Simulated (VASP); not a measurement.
# NaLaS2 (P4/mmm) in VASP: further runs, part 4 of 4

VASP 6.6.1. The steps go on from the part before.

## (5) Single point, r2SCAN

Input file POSCAR:

```
NaLaS2
1.0
    4.2019700000      0.0000000000      0.0000000000
    0.0000000000      4.2019700000      0.0000000000
    0.0000000000      0.0000000000      5.6556110000
Na La S
1 1 2
Direct
    0.0000000000      0.0000000000      0.0000000000
    0.5000000000      0.5000000000      0.5000000000
    0.0000000000      0.0000000000      0.5000000000
    0.5000000000      0.5000000000      0.0000000000
```

Input file INCAR.step1:

```
ALGO = Normal ; EDIFF = 1E-4
ENCUT = 520 ; GGA = PE
ISMEAR = 0 ; LASPH = T
LCHARG = F ; LREAL = F
LWAVE = T ; NBANDS = 23
NELM = 100 ; PREC = Accurate
SIGMA = 0.01
```

Input file INCAR.step2:

```
ALGO = Normal ; EDIFF = 1E-7
ENCUT = 520 ; ISIF = 2
ISMEAR = 0 ; ISTART = 1
LASPH = T ; LCHARG = T
LELF = T ; LMIXTAU = T
LREAL = F ; LVHAR = T
LWAVE = F ; METAGGA = R2SCAN
NBANDS = 23 ; NELM = 100
PREC = Accurate ; SIGMA = 0.01
```

Input file KPOINTS:

```
k-points
0
Gamma
  4 4 3
```

Run with:

```sh
cat potpaw_PBE.64/Na_pv/POTCAR potpaw_PBE.64/La/POTCAR potpaw_PBE.64/S/POTCAR > POTCAR
cp INCAR.step1 INCAR
mpirun -np 1 vasp_std > vasp.out
cp INCAR.step2 INCAR
mpirun -np 1 vasp_std > vasp.out
```

Wall time 1.9 min (1 thread of Intel Xeon Platinum 8259CL at 2.50GHz (Skylake/Cascade Lake), shared host); peak memory 0.23 GiB.

The run converged. Its results:

| Property | Result |
| --- | --- |
| Free energy | -57.5859 eV |
| Pressure | -0.3 GPa |
| Band gap on the k mesh | 1.14 eV, indirect (least direct gap 1.17 eV) |

Stress tensor (GPa, compression positive):
```
-0.35  0.00  0.00
 0.00 -0.35  0.00
 0.00  0.00 -0.27
```

Levels at points of the mesh, in eV from the valence-band top:
```
           k point  band 11  band 12  band 13  band 14  band 15  band 16  band 17  band 18  band 19  band 20
(0.00, 0.00, 0.00)    -1.35    -1.35    -0.11    -0.04    -0.04     1.14     3.59     3.74     3.78     3.89
(0.50, 0.00, 0.00)    -2.62    -1.99    -1.50    -0.27     0.00     3.37     3.55     3.66     3.71     3.94
(0.50, 0.50, 0.00)    -1.88    -1.45    -0.82    -0.82    -0.10     2.23     2.23     3.61     3.61     3.81
```

Caveat: the PAW data sets were made with another functional, which shifts forces and pressure a little; spin-orbit coupling is left out, which moves the levels of the heavy elements; an odd mesh through Γ misses points on the zone boundary, where band edges often lie. r2SCAN opens gaps a little over a GGA but as a rule still falls short of measured ones.

## (6) Single point, r2SCAN

POSCAR is that of step 5.

Input file INCAR.step1:

```
SYSTEM = NaLaS2
PREC = Accurate
ENCUT = 520
ISMEAR = 0
SIGMA = 0.01
LREAL = .FALSE.
LASPH = .TRUE.
NELM = 100
NBANDS = 23
GGA = PE
ALGO = Normal
EDIFF = 1E-4
LWAVE = .TRUE.
LCHARG = .FALSE.
```

Input file INCAR.step2:

```
SYSTEM = NaLaS2
PREC = Accurate
ENCUT = 520
EDIFF = 1E-6
ISMEAR = 0
SIGMA = 0.01
LREAL = .FALSE.
LASPH = .TRUE.
NELM = 100
ALGO = Normal
ISIF = 2
LWAVE = .FALSE.
LCHARG = .FALSE.
METAGGA = R2SCAN
LMIXTAU = .TRUE.
NBANDS = 23
ISTART = 1
```

Input file KPOINTS:

```
Automatic mesh
0
G
  5 5 4
  0 0 0
```

Potentials or basis: VASP PAW PBE potentials, release 64 (Na_pv, La, S).

Run with:

```sh
cat potpaw_PBE.64/Na_pv/POTCAR potpaw_PBE.64/La/POTCAR potpaw_PBE.64/S/POTCAR > POTCAR
cp INCAR.step1 INCAR
mpirun -np 1 vasp_std > vasp.out
cp INCAR.step2 INCAR
mpirun -np 1 vasp_std > vasp.out
```

OUTCAR:

```text
SYSTEM = NaLaS2
   PREC = Accurate
   ENCUT = 520
   EDIFF = 1E-6
   ISMEAR = 0
   LREAL = .FALSE.
   LASPH = .TRUE.
   NELM = 100
   ISIF = 2
   METAGGA = R2SCAN
   ISTART = 1

 ion  position               nearest neighbor table
   1  0.000  0.000  0.000-
   2  0.500  0.500  0.500-   4 2.83   4 2.83   3 2.97   3 2.97   3 2.97   3 2.97
   3  0.000  0.000  0.500-   2 2.97   2 2.97   2 2.97   2 2.97
   4  0.500  0.500  0.000-   2 2.83   2 2.83
[... 660 lines left out ...]

  FORCE on cell =-STRESS in cart. coord.  units (eV):
  Direction    XX          YY          ZZ          XY          YZ          ZX
  --------------------------------------------------------------------------------------
  -------------------------------------------------------------------------------------
  Total       -0.2494372     -0.2494372     -0.2266892      0.0000000      0.0000000     -0.0000000
  in kB       -4.0020853     -4.0020853     -3.6371066      0.0000000      0.0000000     -0.0000000
  external PRESSURE =      -3.8804257 kB  Pullay stress =       0.0000000 kB

 VOLUME and BASIS-vectors are now :
 -----------------------------------------------------------------------------
  energy-cutoff  :      520.00
  volume of cell :       99.86
      direct lattice vectors                 reciprocal lattice vectors
     4.201970000  0.000000000  0.000000000     0.237983612  0.000000000  0.000000000
     0.000000000  4.201970000  0.000000000     0.000000000  0.237983612  0.000000000
     0.000000000  0.000000000  5.655611000     0.000000000  0.000000000  0.176815555

 POSITION                                       TOTAL-FORCE (eV/Angst)
 -----------------------------------------------------------------------------------
      0.00000      0.00000      0.00000         0.000000      0.000000      0.000000
      2.10099      2.10099      2.82781         0.000000      0.000000      0.000000
      0.00000      0.00000      2.82781         0.000000      0.000000      0.000000
      2.10099      2.10099      0.00000         0.000000      0.000000      0.000000
 -----------------------------------------------------------------------------------
    total drift:                               -0.000000     -0.000000      0.000000

  FREE ENERGIE OF THE ION-ELECTRON SYSTEM (eV)
  ---------------------------------------------------
  free  energy   TOTEN  =       -57.6018419379 eV

  energy  without entropy=      -57.6018419379  energy(sigma->0) =      -57.60184194
```

OUTCAR.step1:

```text
SYSTEM = NaLaS2
   PREC = Accurate
   ENCUT = 520
   ISMEAR = 0
   LREAL = .FALSE.
   LASPH = .TRUE.
[... 690 lines left out ...]
      2.10099      2.10099      2.82781         0.000000      0.000000      0.000000
      0.00000      0.00000      2.82781         0.000000      0.000000      0.000000
      2.10099      2.10099      0.00000         0.000000      0.000000      0.000000
 -----------------------------------------------------------------------------------
    total drift:                                0.000000     -0.000000     -0.000000

  FREE ENERGIE OF THE ION-ELECTRON SYSTEM (eV)
  ---------------------------------------------------
  free  energy   TOTEN  =       -21.5980007271 eV

  energy  without entropy=      -21.5980007271  energy(sigma->0) =      -21.59800073
```

OSZICAR.step1:

```text
N       E                     dE             d eps       ncg     rms          rms(c)
DAV:   1     0.283880015744E+03    0.28388E+03   -0.12559E+04   860   0.165E+03
DAV:   2     0.277251279041E+02   -0.25615E+03   -0.23124E+03  1000   0.308E+02
DAV:   3    -0.191283014807E+02   -0.46853E+02   -0.43922E+02  1180   0.147E+02
DAV:   4    -0.222443794641E+02   -0.31161E+01   -0.31037E+01  1420   0.335E+01
DAV:   5    -0.223868520934E+02   -0.14247E+00   -0.14240E+00  1270   0.600E+00    0.582E+00
DAV:   6    -0.216019266239E+02    0.78493E+00   -0.28447E+00  1267   0.799E+00    0.451E+00
DAV:   7    -0.215839723593E+02    0.17954E-01   -0.34108E-01  1430   0.333E+00    0.276E+00
DAV:   8    -0.215995275377E+02   -0.15555E-01   -0.83930E-02  1489   0.290E+00    0.434E-01
DAV:   9    -0.215974550728E+02    0.20725E-02   -0.96850E-03  1304   0.954E-01    0.275E-01
DAV:  10    -0.215976961195E+02   -0.24105E-03   -0.20460E-03  1353   0.434E-01    0.865E-02
DAV:  11    -0.215979910783E+02   -0.29496E-03   -0.52937E-04  1044   0.170E-01    0.481E-02
DAV:  12    -0.215980007271E+02   -0.96488E-05   -0.81187E-05   898   0.100E-01
   1 F= -.21598001E+02 E0= -.21598001E+02  d E =-.104921E-78
```

It took 2.2 min on 1 thread of Intel Xeon Platinum 8259CL at 2.50GHz (Skylake/Cascade Lake), shared host; peak memory 0.24 GiB.

What came out:

- Free energy: -57.6018 eV
- Pressure: -0.4 GPa
- Band gap on the k mesh: 1.15 eV, indirect (least direct gap 1.18 eV)

Levels at points of the mesh, in eV from the valence-band top:
```
           k point  band 13  band 14  band 15  band 16  band 17  band 18
(0.00, 0.00, 0.00)    -0.10    -0.03    -0.03     1.15     3.60     3.76
(0.00, 0.00, 0.50)    -1.31    -0.41    -0.41     1.24     3.53     3.77
```

Caveat: the PAW data sets were made with another functional, which shifts forces and pressure a little; spin-orbit coupling is left out, which moves the levels of the heavy elements; an odd mesh through Γ misses points on the zone boundary, where band edges often lie.

## (7) The runs side by side

```csv
k mesh,mesh quality,gap on the mesh (eV),pressure (GPa)
2 × 2 × 2,coarse,1.04,1.0
3 × 3 × 2,coarse,1.10,0.1
3 × 3 × 3,coarse,1.15,-0.2
4 × 4 × 3,not flagged,1.14,-0.3
5 × 5 × 4,not flagged,1.15,-0.4
```

Alike in all rows: task single point; level r2SCAN; potentials or basis VASP PAW PBE potentials, release 64 (Na_pv, La, S); no spin polarisation; cell as given; cutoff (eV) 520; smearing gaussian 0.01 eV.

Caveats: some runs use coarse meshes; the PAW data sets were made with another functional, which shifts forces and pressure a little; spin-orbit coupling is left out, which moves the levels of the heavy elements; an odd mesh through Γ misses points on the zone boundary, where band edges often lie (some runs).

Absolute energies hang on the potentials; compare differences alone.
